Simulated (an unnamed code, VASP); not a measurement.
# HfSeS: VASP beside the unnamed code, part 2 of 2

Wanted: the spread between two codes on one cell, functional and k mesh. The cell is taken from a series of runs on this material, whose earlier steps may have relaxed, scaled, displaced or heated it; both programs get it as it stands.

VASP 6.6.1 and the unnamed code.

So far: The starting structure; VASP: zone-centre phonons, PBEsol with D4.

## 3. The unnamed code: zone-centre phonons, PBEsol with D4

Level of this step: the unnamed code beside VASP: Kohn-Sham DFT, plane waves, PBEsol with D4 (unnamed code).

The unnamed code runs on its default PAW (the set named soft_2) files.

The same cell, functional, mesh and smearing now go to the unnamed code, which takes its cutoff from its data sets.

input.yaml reads:

```yaml
crystal:
  lattice:
    - [3.6245334484, -2.826e-07, 0.0]
    - [-1.8122664794, 3.1389381845, 0.0]
    - [0.0, 0.0, 5.8735382465]
  atoms:
    - { symbol: Hf, position: [0.0, 0.0, 0.9872428837] }
    - { symbol: Se, position: [0.3333333333, 0.6666666667, 0.2646622932] }
    - { symbol: S, position: [0.6666666667, 0.3333333333, 0.7480948231] }
total_charge: -0.03
kpoints:
  mp_grid: { grid: [12, 12, 6] }
hamiltonian:
  xc: pbesol
  dispersion: d4
scf:
  occupations: { method: fermi_dirac, width: 0.1 }
  n_extra_bands: 9
output:
  eigenvalues: true
phonons:
  method: dfpt
```

Launch:

```
$ dft run input.yaml --threads 4 --pin off --max-ram 8192MiB --backend cpu --events-out ev --progress --plain --runs-dir out
```

Numbers of over 12 decimals in the logs are rounded to 6 here.

The log of the run:

```text
scf.n_extra_bands = 9 over 25 filled bands (N_el = 48.0): the run solves 34 bands
Engine: dft, aarch64-unknown-linux-gnu
Pseudopotentials: kind: paw
Pseudopotential: Hf, paw, valence charge 26, recommended cutoff 420 eV (normal), Hf.paw
Pseudopotential: Se, paw, valence charge 16, recommended cutoff 420 eV (normal), Se.paw
Pseudopotential: S, paw, valence charge 6, recommended cutoff 420 eV (normal), S.paw
Functional definition: PBEsol
  exchange = pbesol_x
  correlation = pbesol_c
Crystal: 3 atoms, lattice volume = 66.824 Å³
Basis set: ecut = 420 eV, 1303 PW (Γ), exchange–correlation on 50×50×80 points (8 copies of the dense FFT grid, shifted against one another)
Bands: 34, of which v1, the nominal top of the filled ones, is band 24 counted from 1 (23 counted from 0)
Symmetry: 6 space group operations
k-points: 242 of 864 (irreducible under 2 space group operations, time reversal used)
Non-local potential: Hf, projectors of the file, l = 0: 3, l = 1: 2, l = 2: 2, l = 3: 3
Non-local potential: Se, projectors of the file, l = 0: 2, l = 1: 2, l = 2: 3, l = 3: 1
Non-local potential: S, projectors of the file, l = 0: 2, l = 1: 2, l = 2: 2
PAW form: soft (Blöchl's): semilocal exchange-correlation on the pseudo side does not see the compensation charge
PAW frozen core: Hf, regenerated for the run's functional, and the local potential with it (the file was generated under x = pbe(κ = 0.804, μ = 0.219515), c = pbe(β = 0.066725))
PAW frozen core: Se, regenerated for the run's functional, and the local potential with it (the file was generated under x = pbe(κ = 0.804, μ = 0.219515), c = pbe(β = 0.066725))
PAW frozen core: S, regenerated for the run's functional, and the local potential with it (the file was generated under x = pbe(κ = 0.804, μ = 0.219515), c = pbe(β = 0.066725))
PAW one-centre angular grid: Hf, 590 points (default); XC on 64 Gauss nodes
PAW one-centre angular grid: Se, 590 points (default); XC on 64 Gauss nodes
PAW one-centre angular grid: S, 110 points (default); XC on 64 Gauss nodes
Initial density: superposition of atomic densities (neutral atoms scaled as one to the charged cell's electrons: chi_scale 0, normalization atom), corrected by the library's trained network
Initial wavefunctions: pseudopotential atomic-orbital guess
Functional: x = pbesol(κ = 0.804, μ = 0.123457), c = pbesol(β = 0.046)
SCF iter   1: F=—  HF=-21911.673151 eV  |F-HF|=—  |Δ(HF+E_count)|=         —  Δρ=4.46e-3  dr2=1.68e-2  ethr=1.77e-3  ⟨swp⟩=5.4  Hψ=31998  notcnv=0  defer=7
preconditioner: auto → Kerker (q_TF=auto, 2.582 Å⁻¹)  [metal: Δε(μ)=0.337 eV  Ē_g=14.514 eV  σ=0.100 eV  W_gap=0.48  n_scr=22 (ndim 8)  ℏωp=24.9 eV  f_vac=0.058  D(μ)=0.25/eV (n_scr^D=0)]
SCF iter   2: F=—  HF=-21911.669511 eV  |F-HF|=—  |Δ(HF+E_count)|=   3.64e-3  Δρ=2.38e-3  dr2=5.50e-3  ethr=3.50e-5  ⟨swp⟩=2.9  Hψ=16391  notcnv=0  defer=154
SCF iter   3: F=—  HF=-21911.668674 eV  |F-HF|=—  |Δ(HF+E_count)|=   8.36e-4  Δρ=8.80e-4  dr2=1.16e-3  ethr=1.15e-5  ⟨swp⟩=2.0  Hψ=10892  notcnv=0  defer=154
SCF iter   4: F=—  HF=-21911.668361 eV  |F-HF|=—  |Δ(HF+E_count)|=   3.13e-4  Δρ=4.83e-4  dr2=4.04e-4  ethr=2.42e-6  ⟨swp⟩=2.0  Hψ=11980  notcnv=0  defer=154
SCF iter   5: F=—  HF=-21911.668372 eV  |F-HF|=—  |Δ(HF+E_count)|=   1.09e-5  Δρ=1.86e-4  dr2=9.83e-5  ethr=8.42e-7  ⟨swp⟩=2.0  Hψ=10957  notcnv=0  defer=154
SCF iter   6: F=—  HF=-21911.668369 eV  |F-HF|=—  |Δ(HF+E_count)|=   2.89e-6  Δρ=1.07e-4  dr2=1.31e-5  ethr=2.05e-7  ⟨swp⟩=2.0  Hψ=13137  notcnv=0  defer=154
SCF iter   7: F=—  HF=-21911.668373 eV  |F-HF|=—  |Δ(HF+E_count)|=   3.19e-6  Δρ=3.84e-5  dr2=3.17e-6  ethr=2.73e-8  ⟨swp⟩=2.0  Hψ=13384  notcnv=0  defer=154
SCF iter   8: F=—  HF=-21911.668376 eV  |F-HF|=—  |Δ(HF+E_count)|=   3.00e-6  Δρ=1.42e-5  dr2=1.78e-7  ethr=6.59e-9  ⟨swp⟩=2.7  Hψ=11449  notcnv=0  defer=154
SCF iter   9: F=—  HF=-21911.668376 eV  |F-HF|=—  |Δ(HF+E_count)|=   6.99e-8  Δρ=6.40e-6  dr2=4.33e-8  ethr=3.71e-10  ⟨swp⟩=2.0  Hψ=12477  notcnv=0  defer=154
SCF iter  10: F=—  HF=-21911.668376 eV  |F-HF|=—  |Δ(HF+E_count)|=   1.02e-8  Δρ=1.51e-6  dr2=2.29e-9  ethr=9.02e-11  ⟨swp⟩=2.0  Hψ=13374  notcnv=0  defer=154
SCF iter  11: F=—  HF=-21911.668376 eV  |F-HF|=—  |Δ(HF+E_count)|=  8.73e-10  Δρ=6.41e-7  dr2=4.13e-10  ethr=4.77e-12  ⟨swp⟩=2.0  Hψ=13357  notcnv=0  defer=154
SCF iter  12: F=—  HF=-21911.668376 eV  |F-HF|=—  |Δ(HF+E_count)|=  9.46e-11  Δρ=2.19e-7  dr2=5.20e-11  ethr=1.00e-12  ⟨swp⟩=2.0  Hψ=13136  notcnv=0  defer=154
SCF iter  13: F=—  HF=-21911.668376 eV  |F-HF|=—  |Δ(HF+E_count)|=  5.09e-11  Δρ=9.57e-8  dr2=1.65e-11  ethr=1.00e-12  ⟨swp⟩=10.5  Hψ=45706  notcnv=0
SCF iter  14: F=-21911.668376 eV  HF=-21911.668376 eV  |F-HF|=7.28e-12  |Δ(HF+E_count)|=  7.28e-12  Δρ=4.93e-8  dr2=5.94e-12  ethr=1.00e-12  ⟨swp⟩=5.3  Hψ=32583  notcnv=0
SCF 1 converged in 14 iterations: F = -21911.668376 eV  dr2 = 5.94e-12
  greatest PAW one-centre occupation: 1.000 electrons in one spin orbital (limit 2), on the Se atom at site 1 (counted from 0), in its partial waves of l = 2
DFPT response loops at Γ: preconditioner auto → Kerker (q_TF=auto, 2.582 Å⁻¹) (partly filled bands, converged f_vac=0.049); β = 1.00, the filter's whole step (`scf.mixing.beta` (0.50) is not read by the response loops under this deck's `scf.mixing.preconditioner`; to damp them name `kerker` or `kerker_dos`, under which they read `scf.mixing.beta`, and type it under 1.00, their step now; both keys bind the ground state too); Broyden in place of MSR1
SCF converged after 14 iterations
Free energy (F): -21911.668376 eV
Harris-Foulkes:  -21911.668376 eV  (|F-HF|=7.28e-12)
Internal energy: -21911.659237 eV  (E = F + TS)
E sigma→0 (E₀):  -21911.663806 eV
Entropy (-TS):   -0.009139 eV (-3.046 meV/atom)
Fermi energy:    11.364059 eV
--- Per-component energies (eV) ---
  E_band       = -507.334916
  E_kinetic    = 648.948055
  E_local      = -9960.956196  (includes V_loc(G=0)·N_el)
  E_nonlocal   = -1802.637402
  E_hartree    = 4712.429362
  E_xc         = -497.987483
  E_vxc        = -452.527420  (∫ρ·V_xc dr)
  E_paw        = -9258.197798  (= ΣΔE_a)
  E_vpaw       = 1634.979870  (= ΣTr[D̂ρ^β])
  E_aug_tail   = -0.000575  (compensation charges beyond the density's cutoff)
  E_ewald      = -5755.051856
  E_disp       = -0.526837  (pairwise vdW)
  E_core_change = 2.321491  (= ΣΔE_core)
  E_smearing   = -0.009139  (= −TS)
  E_closure    = 0.000000  (closes the sum)
  E_deformation_potential = -0.526696  (in the stress; not in F)
  Σ components = -21911.668376   (vs F -21911.668376, Δ=0.00e0)
--- Band table (eV; the first three rows and the last of 242) ---
  k-point 0: bands = [... 20 lower, 7.9463, 10.8938, 11.0114, 11.0114, 12.4955, 12.4955, 12.8745, 15.6239, ... 6 higher]
  k-point 1: bands = [... 20 lower, 7.9604, 10.2858, 10.9546, 10.9546, 12.4816, 12.4816, 13.0616, 15.9322, ... 6 higher]
  k-point 2: bands = [... 20 lower, 7.9894, 9.1798, 10.8450, 10.8450, 12.4532, 12.4532, 13.2151, 16.2523, ... 6 higher]
  k-point 241: bands = [... 20 lower, 7.7268, 8.3373, 8.7872, 9.2042, 12.9049, 13.1714, 14.6447, 15.8677, ... 6 higher]
--- Phonons (Γ-DFPT): 6 representative perturbations + reference, on 242 of 864 k-points (Σ response iterations 20) ---
  k mesh reduced under 2 symmetry operations, with k and −k counted as one. Each operation leaves every solved perturbation unchanged. A smaller set is not used because it would not reduce the number of displacements times k-points to solve
  ASR residual: 9.969e-5 → 0.000e0 eV/Å²; symmetrization residual: 3.518e-5 eV/Å²
  pairwise dispersion correction: d4 (s6 = 1.0, s8 = 1.71885698, s9 = 1.0, a1 = 0.47901421, a2_bohr = 5.96771589), with the weights of each atom's references fixed at the reference crystal's, and the forces and stress that the weights' published response gives there kept as a pressure on the atom's counted neighbours (hamiltonian.dispersion)
  ASR residual per site (eV/Å²): 9.97e-5 2.75e-5 1.51e-5
  Γ frequencies (cm⁻¹): 0.00 0.00 0.00 115.60 115.60 223.31 226.10 226.10 305.28
  non-analytic LO–TO correction: not included (Born effective charges unavailable; polar crystals: no LO–TO splitting at Γ)
```

It took 99 s on 4 threads of Arm Neoverse V2, shared host; peak memory 1.8 GiB.

## 4. Side by side

Known differences besides the potentials themselves: the cutoff is 420 eV in the unnamed code and 500 eV in VASP; the unnamed code makes its cores anew for this functional, VASP keeps those of its PBE data sets; the unnamed code takes the dispersion share of the force constants at frozen C6 weights, VASP differentiates the full forces; VASP uses finite displacements, the unnamed code perturbation theory. Total energies have different zeros and are not compared.

Both answers:

```tsv
quantity	unnamed code	VASP	difference
optical mode 1 to 2 (cm⁻¹)	115.6	115.3	+0.26 %
optical mode 3 (cm⁻¹)	223.3	223.6	-0.12 %
optical mode 4 to 5 (cm⁻¹)	226.1	225.8	+0.11 %
optical mode 6 (cm⁻¹)	305.3	306.2	-0.30 %
```

Modes are paired by rising frequency, not by their patterns, so a pair may set unlike modes beside each other; they are those without the splitting of longitudinal modes. The cell carries a charge of -0.03 e against a uniform background, so its pressure also hangs on how the neutralising background is counted, and in a defect's cell a gap may be the spacing between its levels.

## 5. What came out

```json
{"r.m.s. difference of the optical zone-centre modes, each program's sorted by frequency (zone-centre phonons, PBEsol with D4)": "0.45 cm⁻¹"}
```

The r.m.s. difference of the optical zone-centre modes, each program's sorted by frequency is 0.45 cm⁻¹ (zone-centre phonons, PBEsol with D4). The data sets hold unlike numbers of valence electrons (48.03 in the unnamed code and 22.03 in VASP), so part of the differences may come from the potentials. Such differences can come from data sets, numerical settings and the points named under the comparisons, not from the functional's error against experiment.

[Lines on the potential files, build, host, timing and source positions are cut from VASP's logs without a mark.]

[Logs are printed without paths, hosts, clocks, repeated set-up lines and the standing remarks that a program may print on its own settings, such as how far it seeks lower states.]

[Hosts, paths, dates, database ids (printed as entryN), source tags and the programs' standing remarks are cut or masked in the printed files.]

[VASP runs that did not converge can be left out without a line of their own.]
